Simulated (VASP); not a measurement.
# VPO5 (Cc) in VASP: relaxation of the atoms with PBEsol+U

Aim: the relaxation of the atoms of VPO5 with PBEsol+U.

All numbers are computed with VASP 6.6.1; they aren't measurements. Logs are shortened: lines on timing, memory, paths and dates and some standing lists are left out, and cuts for length are marked.

### Step 1. The cell of the first run

The structure is monoclinic, space group Cc (No. 9). The conventional cell has a = 7.233 Å, b = 7.013 Å, c = 7.271 Å, α = 90.00°, β = 116.34°, γ = 90.00°. Within 2.1 Å of V (site symmetry 1) lie 5 O at 1.58 to 1.89 Å. V (site symmetry 1) has 5 O at 1.58 to 1.89 Å within 2.1 Å. P (site symmetry 1) has 4 O at 1.53 to 1.56 Å within 2.0 Å. Within 2.0 Å of P (site symmetry 1) lie 4 O at 1.53 to 1.56 Å. O (site symmetry 1) has 1 P at 1.56 Å and 1 V at 1.85 Å within 2.1 Å. O (site symmetry 1) has 1 P at 1.54 Å and 1 V at 1.89 Å within 2.1 Å. O (site symmetry 1) has 1 P at 1.54 Å and 1 V at 1.89 Å within 2.1 Å. O (site symmetry 1) has 1 P at 1.56 Å and 1 V at 1.85 Å within 2.1 Å.

### Step 2. Relaxation of the atoms, PBEsol+U

Contents of INCAR:

```
SYSTEM = VPO5
PREC = Accurate
ENCUT = 520
EDIFF = 1E-7
ISMEAR = 0
SIGMA = 0.01
LREAL = Auto
LASPH = .TRUE.
NELM = 150
ALGO = Normal
ISIF = 2
LWAVE = .FALSE.
LCHARG = .FALSE.
LMAXMIX = 4
LDAU = .TRUE.
LDAUTYPE = 2
LDAUL = 2 -1 -1
LDAUU = 10 0 0
LDAUJ = 0 0 0
LDAUPRINT = 1
GGA = PS
IBRION = 2
NSW = 80
EDIFFG = -0.02
NCORE = 4
```

Contents of KPOINTS:

```
Automatic mesh
0
G
  1 1 2
  0 0 0
```

Contents of POSCAR:

```
VPO5
1.0
   -3.2506603900      7.0127701700      6.5041192800
    3.9818143200      0.0000000000      6.5316801100
    3.6162373550      3.5063850850      0.0137804150
V P O
4 4 20
Direct
    0.4912200000      0.9719070000      0.4819980000
    0.9912200000      0.4719070000      0.4819980000
    0.0090010000      0.9541270000      0.5175600000
    0.5090010000      0.4541270000      0.5175600000
    0.3137980000      0.4389380000      0.1288500000
    0.8137980000      0.9389380000      0.1288500000
    0.1855750000      0.0671600000      0.8724040000
    0.6855750000      0.5671600000      0.8724040000
    0.3800610000      0.5387910000      0.2560240000
    0.8800610000      0.0387910000      0.2560240000
    0.3737590000      0.2105290000      0.2494360000
    0.8737590000      0.7105290000      0.2494360000
    0.1252820000      0.9590050000      0.7524820000
    0.6252820000      0.4590050000      0.7524820000
    0.1219880000      0.2968650000      0.7398780000
    0.6219880000      0.7968650000      0.7398780000
    0.3508520000      0.0077070000      0.8000400000
    0.8508520000      0.5077070000      0.8000400000
    0.1514820000      0.0105500000      0.2017400000
    0.6514820000      0.5105500000      0.2017400000
    0.1491300000      0.5129010000      0.1970360000
    0.6491300000      0.0129010000      0.1970360000
    0.3499800000      0.5085790000      0.7982960000
    0.8499800000      0.0085790000      0.7982960000
    0.4545420000      0.8138640000      0.4078680000
    0.9545420000      0.3138640000      0.4078680000
    0.0460660000      0.7223390000      0.5909160000
    0.5460660000      0.2223390000      0.5909160000
```

Potentials or basis: VASP PAW PBE potentials, release 64 (V_sv, P, O).

Launch:

```console
> cat potpaw_PBE.64/V_sv/POTCAR potpaw_PBE.64/P/POTCAR potpaw_PBE.64/O/POTCAR > POTCAR
> mpirun -np 4 vasp_std > vasp.out
```

OUTCAR:

```text
SYSTEM = VPO5
   PREC = Accurate
   ENCUT = 520
   EDIFF = 1E-7
   ISMEAR = 0
   LREAL = Auto
   LASPH = .TRUE.
   NELM = 150
   ISIF = 2
   GGA = PS
   IBRION = 2
   NSW = 80
   EDIFFG = -0.02

 ion  position               nearest neighbor table
   1  0.491  0.972  0.482-  25 1.58  16 1.85  17 1.88  11 1.89  22 1.89
   2  0.991  0.472  0.482-  26 1.58  15 1.85  18 1.88  12 1.89  21 1.89
   3  0.009  0.954  0.518-  27 1.58  10 1.85  24 1.88  13 1.89  19 1.89
   4  0.509  0.454  0.518-  28 1.58   9 1.85  23 1.88  14 1.89  20 1.89
   5  0.314  0.439  0.129-  21 1.53  23 1.54  11 1.54   9 1.56
   6  0.814  0.939  0.129-  22 1.53  24 1.54  12 1.54  10 1.56
   7  0.186  0.067  0.872-  19 1.53  17 1.54  13 1.54  15 1.56
   8  0.686  0.567  0.872-  20 1.53  18 1.54  14 1.54  16 1.56
   9  0.380  0.539  0.256-   5 1.56   4 1.85
  10  0.880  0.039  0.256-   6 1.56   3 1.85
  11  0.374  0.211  0.249-   5 1.54   1 1.89
  12  0.874  0.711  0.249-   6 1.54   2 1.89
  13  0.125  0.959  0.752-   7 1.54   3 1.89
  14  0.625  0.459  0.752-   8 1.54   4 1.89
[... 8 lines left out ...]
  23  0.350  0.509  0.798-   5 1.54   4 1.88
  24  0.850  0.009  0.798-   6 1.54   3 1.88
  25  0.455  0.814  0.408-   1 1.58
  26  0.955  0.314  0.408-   2 1.58
  27  0.046  0.722  0.591-   3 1.58
  28  0.546  0.222  0.591-   4 1.58

  LATTYP: Found a triclinic cell.
 ALAT       =     5.0370724505
 B/A-ratio  =     2.1091504588
 C/A-ratio  =     3.3427995085
 COS(alpha) =     0.0229966160
 COS(beta)  =     0.5742359881
 COS(gamma) =     0.7448819217

  Lattice vectors:

 A1 = (   3.6162373550,   3.5063850850,   0.0137804150)
 A2 = (   7.5980516750,   3.5063850850,   6.5454605250)
 A3 = (  10.1175581350,   3.5063850850, -12.9944581450)

Analysis of symmetry for initial positions (statically):
=====================================================================
 Subroutine PRICEL returns following result:

  LATTYP: Found a base centered monoclinic cell.
 ALAT       =     7.2325272229
 B/A-ratio  =     0.9696154544
 C/A-ratio  =     1.0053471687
 COS(beta)  =    -0.4436477261

  Lattice vectors:

 A1 = (   3.6162373550,  -3.5063850850,   0.0137804150)
 A2 = (   3.6162373550,   3.5063850850,   0.0137804150)
 A3 = (  -3.2506603900,   0.0000000000,   6.5041192800)

   2 primitive cells build up your supercell.

 Routine SETGRP: Setting up the symmetry group for a
 triclinic supercell.

 Subroutine GETGRP returns: Found  1 space group operations
 (whereof  1 operations were pure point group operations)
 out of a pool of  2 trial point group operations.

The static configuration has the point symmetry C_1 .

Analysis of symmetry for dynamics (positions and initial velocities):
=====================================================================
 Subroutine PRICEL returns following result:

  LATTYP: Found a base centered monoclinic cell.
 ALAT       =     7.2325272229
 B/A-ratio  =     0.9696154544
 C/A-ratio  =     1.0053471687
 COS(beta)  =    -0.4436477261

  Lattice vectors:

 A1 = (   3.6162373550,  -3.5063850850,   0.0137804150)
 A2 = (   3.6162373550,   3.5063850850,   0.0137804150)
 A3 = (  -3.2506603900,   0.0000000000,   6.5041192800)

   2 primitive cells build up your supercell.

 Routine SETGRP: Setting up the symmetry group for a
 triclinic supercell.

 Subroutine GETGRP returns: Found  1 space group operations
 (whereof  1 operations were pure point group operations)
 out of a pool of  2 trial point group operations.

The dynamic configuration has the point symmetry C_1 .

 Subroutine INISYM returns: Found  1 space group operations
 (whereof  1 operations are pure point group operations),
 and found     2 'primitive' translations

----------------------------------------------------------------------------------------

                                     Primitive cell
[... 82 lines left out ...]
 -----------------------------------------------------------------------------

 Subroutine IBZKPT returns following result:
 ===========================================

 Found      2 irreducible k-points:

 Following reciprocal coordinates:
            Coordinates               Weight
  0.000000  0.000000  0.000000      1.000000
  0.000000  0.000000  0.500000      1.000000
   k-points           NKPTS =      2   k-points in BZ     NKDIM =      2   number of bands    NBANDS=    115
   number of dos      NEDOS =    301   number of ions     NIONS =     28
   total plane-waves  NPLWV = 192000
   dimension x,y,z NGX =    80 NGY =   60 NGZ =   40
   dimension x,y,z NGXF=   160 NGYF=  120 NGZF=   80
   ions per type =               4   4  20
   NGX,Y,Z   is equivalent  to a cutoff of  13.17, 13.04, 13.20 a.u.
   NGXF,Y,Z  is equivalent  to a cutoff of  26.33, 26.08, 26.40 a.u.
 SYSTEM =  VPO5
   PREC   = accura    normal or accurate (medium, high low for compatibility)
   ISTART =      0    job   : 0-new  1-cont  2-samecut
   ICHARG =      2    charge: 1-file 2-atom 10-const
   ISPIN  =      1    spin polarized calculation?
   LNONCOLLINEAR =      F non collinear calculations
   LSORBIT =      F    spin-orbit coupling
   LASPH  =      T    aspherical Exc in radial PAW
   ENCUT  =  520.0 eV  38.22 Ry    6.18 a.u.  18.78 14.22  9.37*2*pi/ulx,y,z
   NELM   =    150;   NELMIN=  2; NELMDL= -5     # of ELM steps
   EDIFF  = 0.1E-06   stopping-criterion for ELM
   LREAL  =      T    real-space projection
   EDIFFG = -.2E-01   stopping-criterion for IOM
   NSW    =     80    number of steps for IOM
   IBRION =      2    ionic relax: 0-MD 1-quasi-New 2-CG
   NFREE  =      1    steps in history (QN), initial steepest desc. (CG)
   ISIF   =      2    stress and relaxation
   ISYM   =      2    0-nonsym 1-usesym 2-fastsym
   POTIM  = 0.5000    time-step for ionic-motion
   TEBEG  =    0.0;   TEEND  =   0.0 temperature during run
   PSTRESS=    0.0 pullay stress
   NELECT =     192.0000    total number of electrons
   NUPDOWN=      -1.0000    fix difference up-down
   EMIN   =  10.00;   EMAX   =-10.00  energy-range for DOS
   EFERMI =   0.00;   METHOD = LEGACY
   ISMEAR =     0;   SIGMA  =   0.01  broadening in eV -4-tet -1-fermi 0-gaus
   EFERMI_NEDOS =   21; number of points for ismear=-14 and -15
   IALGO  =     38    algorithm
   IMIX   =      4    mixing-type and parameters
     AMIX     =   0.40;   BMIX     =  1.00
     AMIX_MAG =   1.60;   BMIX_MAG =  1.00
  volume/ion in A,a.u.               =      11.80        79.66
  Fermi-wavevector in a.u.,A,eV,Ry     =   1.365981  2.581331 25.387181  1.865905
  Thomas-Fermi vector in A             =   2.492162
   LORBIT       =      0    0 simple, 1 ext, 2 COOP (PROOUT), +10 PAW based schemes
 LDA+U is selected, type is set to LDAUTYPE =  2
   angular momentum for each species LDAUL =     2   -1   -1
   U (eV)           for each species LDAUU =  10.0  0.0  0.0
   J (eV)           for each species LDAUJ =   0.0  0.0  0.0
   GGA     = PS    functional components
   LHFCALC =     F    Hartree Fock is set to
   AEXX    =    0.0000 exact exchange contribution
   IVDW    =     0    specifies the selected vdW correction
   LEPSILON=     F    determine dielectric tensor
   LRPA    =     F    only Hartree local field effects (RPA)
 conjugate gradient relaxation of ions
 non-spin polarized calculation
 Gauss-broadening in eV      SIGMA  =   0.01
  energy-cutoff  :      520.00
  volume of cell :      330.52
 maximum number of plane-waves:      8912
 NGX is ok and might be reduce to    80
   NGX = 37   NGY = 29   NGZ = 19

--------------------------------------- Ionic step        1  -------------------------------------------

 number of electron     191.9999991 magnetization

 Free energy of the ion-electron system (eV)
  ---------------------------------------------------
  ext. energy  EPLUGINS =         0.00000000
  ---------------------------------------------------
  free energy    TOTEN  =      -189.81408286 eV

  energy without entropy =     -189.81408286  energy(sigma->0) =     -189.81408286

------------------------ aborting loop because EDIFF is reached ----------------------------------------

  FORCE on cell =-STRESS in cart. coord.  units (eV):
  Direction    XX          YY          ZZ          XY          YZ          ZX
  --------------------------------------------------------------------------------------
  -------------------------------------------------------------------------------------
  Total       10.1795184     13.1655530     10.0129087      0.0110353      0.0213484      0.4301860
  in kB       49.3453740     63.8202234     48.5377312      0.0534940      0.1034865      2.0853335
  external PRESSURE =      53.9011095 kB  Pullay stress =       0.0000000 kB
[... 167 lines left out ...]
  FREE ENERGIE OF THE ION-ELECTRON SYSTEM (eV)
  ---------------------------------------------------
  free  energy   TOTEN  =      -189.9881446495 eV

  energy  without entropy=     -189.9881446495  energy(sigma->0) =     -189.98814465

[... ionic steps 4 to 26 ...]

--------------------------------------- Ionic step       27  -------------------------------------------

 number of electron     191.9999999 magnetization

------------------------ aborting loop because EDIFF is reached ----------------------------------------
[... 251 lines left out ...]
--------------------------------------- Ionic step       29  -------------------------------------------

 number of electron     191.9999998 magnetization

 Free energy of the ion-electron system (eV)
  ---------------------------------------------------
  ext. energy  EPLUGINS =         0.00000000
  ---------------------------------------------------
  free energy    TOTEN  =      -190.11671356 eV

  energy without entropy =     -190.11671356  energy(sigma->0) =     -190.11671356

 E-fermi :   1.9095     XC(G=0): -10.2188

 val. band max:        1.6893140125   @ k =   0.0000   0.0000   0.0000
 cond. band min:       4.5285957236   @ k =   0.0000   0.0000   0.0000
 fundamental gap:      2.8392817111
 Fermi energy:         1.9095334069

 k-point     1 :       0.0000    0.0000    0.0000
  band No.  band energies     occupation
      1     -64.7573      2.00000
      2     -64.7573      2.00000
      3     -64.7561      2.00000
      4     -64.7561      2.00000
      5     -38.7445      2.00000
      6     -38.7444      2.00000
[... 100 lines left out ...]
    107       5.3564      0.00000
    108       5.3955      0.00000

 k-point     2 :       0.0000    0.0000    0.5000
  band No.  band energies     occupation
      1     -64.7573      2.00000
      2     -64.7573      2.00000
      3     -64.7561      2.00000
      4     -64.7561      2.00000
      5     -38.7446      2.00000
      6     -38.7445      2.00000
[... 100 lines left out ...]
    107       5.3953      0.00000
    108       5.4213      0.00000
 [bands above 108 left out]

------------------------ aborting loop because EDIFF is reached ----------------------------------------

  FORCE on cell =-STRESS in cart. coord.  units (eV):
  Direction    XX          YY          ZZ          XY          YZ          ZX
  --------------------------------------------------------------------------------------
  -------------------------------------------------------------------------------------
  Total        4.8607254      2.3821286      2.0364704      0.0154794     -0.0060898     -0.6120103
  in kB       23.5624420     11.5474054      9.8718222      0.0750368     -0.0295205     -2.9667296
  external PRESSURE =      14.9938899 kB  Pullay stress =       0.0000000 kB
[... 43 lines left out ...]
  FREE ENERGIE OF THE ION-ELECTRON SYSTEM (eV)
  ---------------------------------------------------
  free  energy   TOTEN  =      -190.1167135626 eV

  energy  without entropy=     -190.1167135626  energy(sigma->0) =     -190.11671356

 reached required accuracy - stopping structural energy minimisation
```

Wall time 16 min (4 MPI ranks of Intel Xeon Platinum 8375C at 2.90GHz (Ice Lake), shared host); peak memory 0.21 GiB.

What came out:

```yaml
Free_energy: -190.1167 eV
Energy_gained_by_relaxing: 10.8 meV/atom
Ionic_steps: 29
Pressure_after_relaxing: 1.5 GPa
Largest_force_after_relaxing: 0.013 eV/Å
Band_gap_on_the_k_mesh: 2.84 eV
```

Forces in eV/Å, atoms in the order of the input:
```
V    0.003  0.006 -0.007
V    0.003  0.006 -0.007
V    0.002 -0.005 -0.003
V    0.002 -0.005 -0.003
P    0.003  0.000 -0.007
P    0.003  0.000 -0.007
P    0.003 -0.002 -0.004
P    0.003 -0.002 -0.004
O    0.002 -0.005  0.004
O    0.002 -0.005  0.004
O    0.008  0.010  0.001
O    0.008  0.010  0.001
O    0.007 -0.009  0.000
O    0.007 -0.009  0.000
O   -0.001  0.007  0.004
O   -0.001  0.007  0.004
O    0.002  0.001 -0.002
O    0.002  0.001 -0.002
O   -0.010  0.007 -0.003
O   -0.010  0.007 -0.003
O   -0.009 -0.007 -0.003
O   -0.009 -0.007 -0.003
O   -0.001 -0.003  0.001
O   -0.001 -0.003  0.001
O   -0.004  0.002  0.010
O   -0.004  0.002  0.010
O   -0.005 -0.002  0.008
O   -0.005 -0.002  0.008
```

Step by step:
```csv
step,energy change (eV),largest force (eV/Å),pressure (GPa)
1,0.0000,1.5149,5.39
2,0.4956,2.1656,3.55
3,-0.1741,0.3919,4.42
4,-0.2261,0.3504,3.80
5,-0.2326,0.4513,3.52
6,-0.2582,0.1594,2.50
7,-0.2601,0.2183,2.13
8,-0.2670,0.1805,2.01
9,-0.2711,0.2007,1.82
10,-0.2763,0.1254,1.86
11,-0.2795,0.1967,1.93
12,-0.2842,0.1435,1.83
13,-0.2896,0.1413,1.57
14,-0.2940,0.0986,1.52
15,-0.2946,0.1365,1.50
16,-0.2966,0.1351,1.51
17,-0.2967,0.0939,1.51
18,-0.2988,0.0724,1.49
19,-0.2994,0.0993,1.48
20,-0.3008,0.0449,1.49
21,-0.3010,0.0701,1.49
22,-0.3014,0.0363,1.52
23,-0.3015,0.0402,1.52
24,-0.3018,0.0321,1.52
25,-0.3022,0.0469,1.52
26,-0.3022,0.0621,1.52
27,-0.3025,0.0331,1.50
28,-0.3025,0.0330,1.49
29,-0.3026,0.0130,1.50
```

Final structure:
```xyz
28
Lattice="-3.2507 7.0128 6.5041 3.9818 0.0000 6.5317 3.6162 3.5064 0.0138" Properties=species:S:1:pos:R:3 pbc="T T T"
V     4.0065    5.1091    9.5486
V     0.3902    8.6155    9.5348
V     5.6318    1.9038    6.2961
V     2.0155    5.4102    6.2823
P     1.1995    2.6227    4.9155
P     1.5651    6.1291   11.4334
P     2.8248    4.3900    1.6641
P     3.1903    7.8964    8.1820
O     1.7908    3.5478    6.0097
O    -1.8255    7.0541    5.9959
O     0.5732    3.4444    3.7827
O     0.9388    6.9508   10.3006
O     6.1798    3.5679    7.0635
O     2.5636    7.0743    7.0497
O     3.4164    3.4651    2.7583
O     3.7820    6.9715    9.2762
O     1.7802    5.3151    2.3097
O     2.1458    8.8215    8.8276
O     0.3046    1.8122    1.1188
O     0.6702    5.3186    7.6367
O     2.2955    1.6934    4.3850
O    -1.3208    5.1998    4.3712
O     3.7707    5.2046    5.5748
O     0.1545    8.7110    5.5610
O     3.2172    4.5625    8.2562
O    -0.3990    8.0689    8.2424
O     4.8421    2.4509    5.0042
O     1.2259    5.9573    4.9904
```

Eigenvalues of the final occupation matrices:
```
    site  spin  trace               eigenvalues
site 1 d     1   1.39  0.10 0.22 0.25 0.30 0.52
site 1 d     2   1.39  0.10 0.22 0.25 0.30 0.52
site 2 d     1   1.39  0.10 0.22 0.25 0.30 0.52
site 2 d     2   1.39  0.10 0.22 0.25 0.30 0.52
site 3 d     1   1.39  0.10 0.22 0.25 0.30 0.52
site 3 d     2   1.39  0.10 0.22 0.25 0.30 0.52
site 4 d     1   1.39  0.10 0.22 0.25 0.30 0.52
site 4 d     2   1.39  0.10 0.22 0.25 0.30 0.52
```

Caveat: the k points lie up to 0.94 Å⁻¹ apart; the PAW data sets were made with another functional, which shifts forces and pressure a little; an odd mesh through Γ misses points on the zone boundary, where band edges can lie.
